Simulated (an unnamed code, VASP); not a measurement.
## Cross-check of SmS between VASP and the unnamed code

Wanted: the spread between two codes on one cell, functional and k mesh. Other levels of theory on this material are compared in a session of their own.

Calculated with the unnamed code; plane waves, with VASP 6.6.1 beside it; band structure at PBEsol and band structure at PBEsol, spin-orbit coupling.

In doubt: a part-filled 4f shell, where there is one, can sit in one of many states, so energies may not be the lowest and differences between runs may mislead; derivatives with an open 4f shell can jump between states, which bears on forces and vibrations.

## Step 1: Set-up

Symmetry: Fm-3m, No. 225, cubic system. Conventional cell: a = 5.662 Å, b = 5.662 Å, c = 5.662 Å, α = 90.00°, β = 90.00°, γ = 90.00°. Nearest to Sm lie 6 S at 2.83 Å. Nearest to S lie 6 Sm at 2.83 Å. Farther neighbours and most contacts between anions are not listed.

## Step 2: VASP: band structure, PBEsol

A single point gives forces, pressure and levels at one fixed geometry, so differences don't come from the geometry; what else differs is listed under the comparison.

Lines of VASP's logs that name or quote its potential files are left out.

File INCAR:

```
SYSTEM = SmS
PREC = Accurate
ENCUT = 450
EDIFF = 1E-06
NELM = 150
ISMEAR = 0
SIGMA = 0.02
LREAL = .FALSE.
ALGO = Normal
GGA = PS
NBANDS = 28
ISPIN = 2
MAGMOM = 5.65 -0.08
LASPH = .TRUE.
LMAXMIX = 6
AMIX = 0.2
BMIX = 1E-04
AMIX_MAG = 0.8
BMIX_MAG = 1E-04
LORBIT = 11
LWAVE = .FALSE.
LCHARG = .FALSE.
KPAR = 8
```

File POSCAR:

```
SmS
1.0
    0.0000000000      2.8310008525      2.8310008525
    2.8310008525      0.0000000000      2.8310008525
    2.8310008525      2.8310008525      0.0000000000
Sm S
1 1
Direct
    0.5000000000      0.5000000000      0.5000000000
    0.0000000000      0.0000000000      0.0000000000
```

File KPOINTS:

```
Automatic mesh
0
Gamma
4 4 4
0 0 0
```

File KPOINTS_OPT:

```
Line mode
16
Line-mode
Reciprocal
  0.00000000   0.00000000   0.00000000 GAMMA
  0.50000000   0.00000000   0.50000000 X

  0.50000000   0.00000000   0.50000000 X
  0.50000000   0.25000000   0.75000000 W

  0.50000000   0.25000000   0.75000000 W
  0.37500000   0.37500000   0.75000000 K

  0.37500000   0.37500000   0.75000000 K
  0.00000000   0.00000000   0.00000000 GAMMA

  0.00000000   0.00000000   0.00000000 GAMMA
  0.50000000   0.50000000   0.50000000 L

  0.50000000   0.50000000   0.50000000 L
  0.62500000   0.25000000   0.62500000 U

  0.62500000   0.25000000   0.62500000 U
  0.50000000   0.25000000   0.75000000 W

  0.50000000   0.25000000   0.75000000 W
  0.50000000   0.50000000   0.50000000 L

  0.50000000   0.50000000   0.50000000 L
  0.37500000   0.37500000   0.75000000 K

  0.62500000   0.25000000   0.62500000 U
  0.50000000   0.00000000   0.50000000 X
```

PAW data sets: Sm and S (PBE family, release 64).

Launch:

```bash
$ mpirun -np 8 vasp_std
```

Numbers of over 12 decimals in the logs are rounded to 6 here.

Output:

```text
[banner, memory and clock lines left out]
running    8 mpi-ranks, on    1 nodes
 distrk:  each k-point on    1 cores,    8 groups
 distr:  one band on    1 cores,    1 groups

 POSCAR found type information on POSCAR SmS
 POSCAR found :  2 types and       2 ions
|                                                                             |
|           W    W    AA    RRRRR   N    N  II  N    N   GGGG   !!!           |
|           W    W   A  A   R    R  NN   N  II  NN   N  G    G  !!!           |
|           W    W  A    A  R    R  N N  N  II  N N  N  G       !!!           |
|           W WW W  AAAAAA  RRRRR   N  N N  II  N  N N  G  GGG   !            |
|           WW  WW  A    A  R   R   N   NN  II  N   NN  G    G                |
|           W    W  A    A  R    R  N    N  II  N    N   GGGG   !!!           |
|                                                                             |
|     For optimal performance we recommend to set                             |
|       NCORE = 2 up to number-of-cores-per-socket                            |
|     NCORE specifies how many cores store one orbital (NPAR=cpu/NCORE).      |
|     This setting can greatly improve the performance of VASP for DFT.       |
|     The default, NCORE=1 might be grossly inefficient on modern             |
|     multi-core architectures or massively parallel machines. Do your        |
|     Unfortunately you need to use the default for GW and RPA                |
|     calculations (for HF NCORE is supported but not extensively tested      |
|     yet).                                                                   |
|                                                                             |

|                                                                             |
|               ----> ADVICE to this user running VASP <----                  |
|                                                                             |
|     You enforced a specific xc type in the INCAR file but a different       |
|     [... a line on the potential file left out ...]
|     I HOPE YOU KNOW WHAT YOU ARE DOING!                                     |
|                                                                             |

 LDA part: xc-table for (Slater+PW92), standard interpolation
 POSCAR, INCAR and KPOINTS ok, starting setup
 FFT: planning ... GRIDC
 FFT: planning ... GRID_SOFT
 FFT: planning ... GRID
 WAVECAR not read
 entering main loop
       N       E                     dE             d eps       ncg     rms          rms(c)
DAV:   1     0.124737244520E+03    0.12474E+03   -0.66934E+03  1316   0.263E+03
DAV:   2     0.993617293140E+00   -0.12374E+03   -0.10926E+03  1268   0.308E+02
DAV:   3    -0.140172256257E+02   -0.15011E+02   -0.14524E+02  1328   0.808E+01
DAV:   4    -0.167021608527E+02   -0.26849E+01   -0.26329E+01  1752   0.211E+01
DAV:   5    -0.167801355817E+02   -0.77975E-01   -0.77847E-01  1296   0.509E+00    0.327E+01
DAV:   6    -0.185152312643E+02   -0.17351E+01   -0.28198E+00  1404   0.212E+01    0.246E+01
DAV:   7    -0.184982779425E+02    0.16953E-01   -0.10365E+00  1156   0.139E+01    0.171E+01
DAV:   8    -0.184806099467E+02    0.17668E-01   -0.17033E-01  1636   0.467E+00    0.124E+01
DAV:   9    -0.185059864001E+02   -0.25376E-01   -0.22168E-01  1336   0.501E+00    0.381E+00
DAV:  10    -0.184888838817E+02    0.17103E-01   -0.18483E-01  1112   0.587E+00    0.872E-01
DAV:  11    -0.184881249985E+02    0.75888E-03   -0.17393E-02  1460   0.187E+00    0.399E-01
DAV:  12    -0.184880227316E+02    0.10227E-03   -0.41863E-03  1512   0.819E-01    0.295E-01
DAV:  13    -0.184880241268E+02   -0.13951E-05   -0.34196E-04  1540   0.137E-01    0.159E-01
DAV:  14    -0.184880311933E+02   -0.70665E-05   -0.27001E-05  1584   0.538E-02    0.113E-01
DAV:  15    -0.184880369171E+02   -0.57238E-05   -0.11560E-04  1252   0.152E-01    0.466E-02
DAV:  16    -0.184880322244E+02    0.46927E-05   -0.11876E-05  1296   0.454E-02    0.231E-02
DAV:  17    -0.184880307981E+02    0.14263E-05   -0.73750E-06  1036   0.382E-02    0.790E-03
DAV:  18    -0.184880309215E+02   -0.12342E-06   -0.58358E-07   632   0.116E-02
   1 F= -.18488031E+02 E0= -.18487634E+02  d E =-.793570E-03  mag=     5.9064
 Start KPOINTS_OPT (optional k-point list driver)
k-point batch [1-8\160]
       N       E                     dE             ncg
DAV:   1     0.246490547651E+03   -0.82662E+03     1308
DAV:   2    -0.781738885088E+03   -0.10282E+04     1296
DAV:   3    -0.907249272650E+03   -0.12551E+03     1436
DAV:   4    -0.918231553631E+03   -0.10982E+02     1696
DAV:   5    -0.918820338252E+03   -0.58878E+00     1444
DAV:   6    -0.918846559861E+03   -0.26222E-01     1440
[...]
DAV:   5    -0.945284201307E+03   -0.60096E+00     1372
DAV:   6    -0.945322819728E+03   -0.38618E-01     1408
DAV:   7    -0.945326865575E+03   -0.40458E-02     1380
DAV:   8    -0.945326990396E+03   -0.12482E-03     1448
DAV:   9    -0.945327002529E+03   -0.12133E-04     1216
DAV:  10    -0.945327003032E+03   -0.50231E-06      768
[...]
k-point batch [153-160\160]
       N       E                     dE             ncg
DAV:   1     0.817108422574E+02   -0.58792E+04     1376
DAV:   2    -0.810676835507E+03   -0.89239E+03     1256
DAV:   3    -0.924779507822E+03   -0.11410E+03     1456
DAV:   4    -0.936882550134E+03   -0.12103E+02     1680
DAV:   5    -0.937649272854E+03   -0.76672E+00     1336
DAV:   6    -0.937705250690E+03   -0.55978E-01     1432
DAV:   7    -0.937708746399E+03   -0.34957E-02     1340
DAV:   8    -0.937708874179E+03   -0.12778E-03     1432
DAV:   9    -0.937708885315E+03   -0.11136E-04     1168
DAV:  10    -0.937708886007E+03   -0.69242E-06      880
```

Hardware: 8 MPI ranks of AMD EPYC 7R43 (Zen 3), shared host.

OUTCAR, selected parts (step 2):

```text
ion  position               nearest neighbor table
   1  0.500  0.500  0.500-   2 2.83   2 2.83   2 2.83   2 2.83   2 2.83   2 2.83
   2  0.000  0.000  0.000-   1 2.83   1 2.83   1 2.83   1 2.83   1 2.83   1 2.83

  LATTYP: Found a face centered cubic cell.
 ALAT       =     5.6620017050

 Subroutine GETGRP returns: Found 48 space group operations
 (whereof 48 operations were pure point group operations)

The static configuration has the point symmetry O_h .

 Found      8 irreducible k-points:

   k-points           NKPTS =      8   k-points in BZ     NKDIM =      8   number of bands    NBANDS=     28

   dimension x,y,z NGX =    28 NGY =   28 NGZ =   28
   dimension x,y,z NGXF=    56 NGYF=   56 NGZF=   56

   ENCUT  =  450.0 eV  33.07 Ry    5.75 a.u.   6.92  6.92  6.92*2*pi/ulx,y,z

   NELECT =      22.0000    total number of electrons

 k-points in reciprocal lattice and weights: Automatic mesh
   0.00000000  0.00000000  0.00000000       0.016
   0.25000000  0.00000000  0.00000000       0.125
   0.50000000  0.00000000  0.00000000       0.062
   0.25000000  0.25000000  0.00000000       0.094
   0.50000000  0.25000000  0.00000000       0.375
  -0.25000000  0.25000000  0.00000000       0.188
   0.50000000  0.50000000  0.00000000       0.047
  -0.25000000  0.50000000  0.25000000       0.094

 average (electrostatic) potential at core
       1 -38.7676       2 -86.8349

 E-fermi :   5.1693

 spin component 1
 k-point     1 :       0.0000    0.0000    0.0000
  band No.  band energies     occupation
    ...
      5      -8.6121      1.00000
      6       2.3510      1.00000
      7       2.3510      1.00000
      8       2.3510      1.00000
      9       4.6892      1.00000
     10       5.1923      0.05162
     11       5.1923      0.05158
     12       5.1923      0.05156
     13       5.5391      0.00000
     14       5.5391      0.00000
    ...

 k-point     2 :       0.2500    0.0000    0.0000
  band No.  band energies     occupation
    ...
     10       5.0090      1.00000
     11       5.0090      1.00000
     12       5.0207      1.00000
     13       5.0852      1.00000
     14       5.0852      1.00000
     15       5.1957      0.03082
     16       6.7747      0.00000
     17       7.2514      0.00000
     18       7.2514      0.00000
     19       9.3060      0.00000
    ...

 k-point     3 :       0.5000    0.0000    0.0000
  band No.  band energies     occupation
    ...
     10       4.9146      1.00000
     11       4.9146      1.00000
     12       4.9624      1.00000
     13       5.0197      1.00000
     14       5.0197      1.00000
     15       5.1993      0.01695
     16       8.6342      0.00000
     17       8.8320      0.00000
     18       9.1806      0.00000
     19       9.1806      0.00000
    ...

 k-point     4 :       0.2500    0.2500    0.0000
  band No.  band energies     occupation
    ...
     10       4.9726      1.00000
     11       5.0155      1.00000
     12       5.0155      1.00000
     13       5.0992      1.00000
     14       5.1043      1.00000
     15       5.3485      0.00000
     16       5.3485      0.00000
     17       7.6593      0.00000
     18       8.0138      0.00000
     19       8.6737      0.00000
    ...

 k-point     5 :       0.5000    0.2500    0.0000
  band No.  band energies     occupation
    ...
     10       4.8850      1.00000
     11       4.9448      1.00000
     12       4.9592      1.00000
     13       5.0085      1.00000
     14       5.0382      1.00000
     15       5.2174      0.00033
     16       6.1264      0.00000
     17       9.3269      0.00000
     18       9.7145      0.00000
     19      10.1311      0.00000
    ...

 k-point     6 :      -0.2500    0.2500    0.0000
  band No.  band energies     occupation
    ...
     10       4.8941      1.00000
     11       4.9603      1.00000
     12       4.9682      1.00000
     13       5.0142      1.00000
     14       5.0513      1.00000
     15       5.1855      0.12595
     16       7.6498      0.00000
     17       7.9646      0.00000
     18       8.4567      0.00000
     19       9.0412      0.00000
    ...

  Total        0.1694905      0.1694905      0.1694905     -0.0000000     -0.0000000     -0.0000000
  in kB        5.9841978      5.9841978      5.9841978     -0.0000000     -0.0000000     -0.0000000
  external PRESSURE =       5.9841978 kB  Pullay stress =       0.0000000 kB

  energy-cutoff  :      450.00
  volume of cell :       45.38
      direct lattice vectors                 reciprocal lattice vectors
     0.000000000  2.831000852  2.831000852    -0.176615984  0.176615984  0.176615984
     2.831000852  0.000000000  2.831000852     0.176615984 -0.176615984  0.176615984
     2.831000852  2.831000852  0.000000000     0.176615984  0.176615984 -0.176615984

 POSITION                                       TOTAL-FORCE (eV/Angst)
 -----------------------------------------------------------------------------------
      2.83100      2.83100      2.83100        -0.000000     -0.000000     -0.000000
      0.00000      0.00000      0.00000         0.000000      0.000000      0.000000
 -----------------------------------------------------------------------------------
    total drift:                                0.000000      0.000000      0.000000

  FREE ENERGIE OF THE ION-ELECTRON SYSTEM (eV)
  ---------------------------------------------------
  free  energy   TOTEN  =       -18.4880309215 eV

  energy  without entropy=      -18.4872373517  energy(sigma->0) =      -18.48763414

 total charge
# of ion       s       p       d       f       tot
--------------------------------------------------
    1        2.019   5.653   0.455   5.502  13.630
    2        1.315   2.439   0.000   0.000   3.754
--------------------------------------------------
tot          3.334   8.092   0.455   5.502  17.383

 magnetization (x)
# of ion       s       p       d       f       tot
--------------------------------------------------
    1       -0.015  -0.082   0.132   5.447   5.481
    2       -0.009  -0.085   0.000   0.000  -0.094
--------------------------------------------------
tot         -0.024  -0.166   0.132   5.447   5.388

[... 6 further parts left out ...]
```

The run ends at a pressure of 0.60 GPa.

(Continued in part 2 of 2.)

[Lines on the potential files, build, host, timing and source positions are cut from VASP's logs without a mark.]

[Logs are printed without paths, hosts, clocks, repeated set-up lines and the standing remarks that a program may print on its own settings, such as how far it seeks lower states.]

[Hosts, paths, dates, database ids (printed as entryN), source tags and the programs' standing remarks are cut or masked in the printed files.]
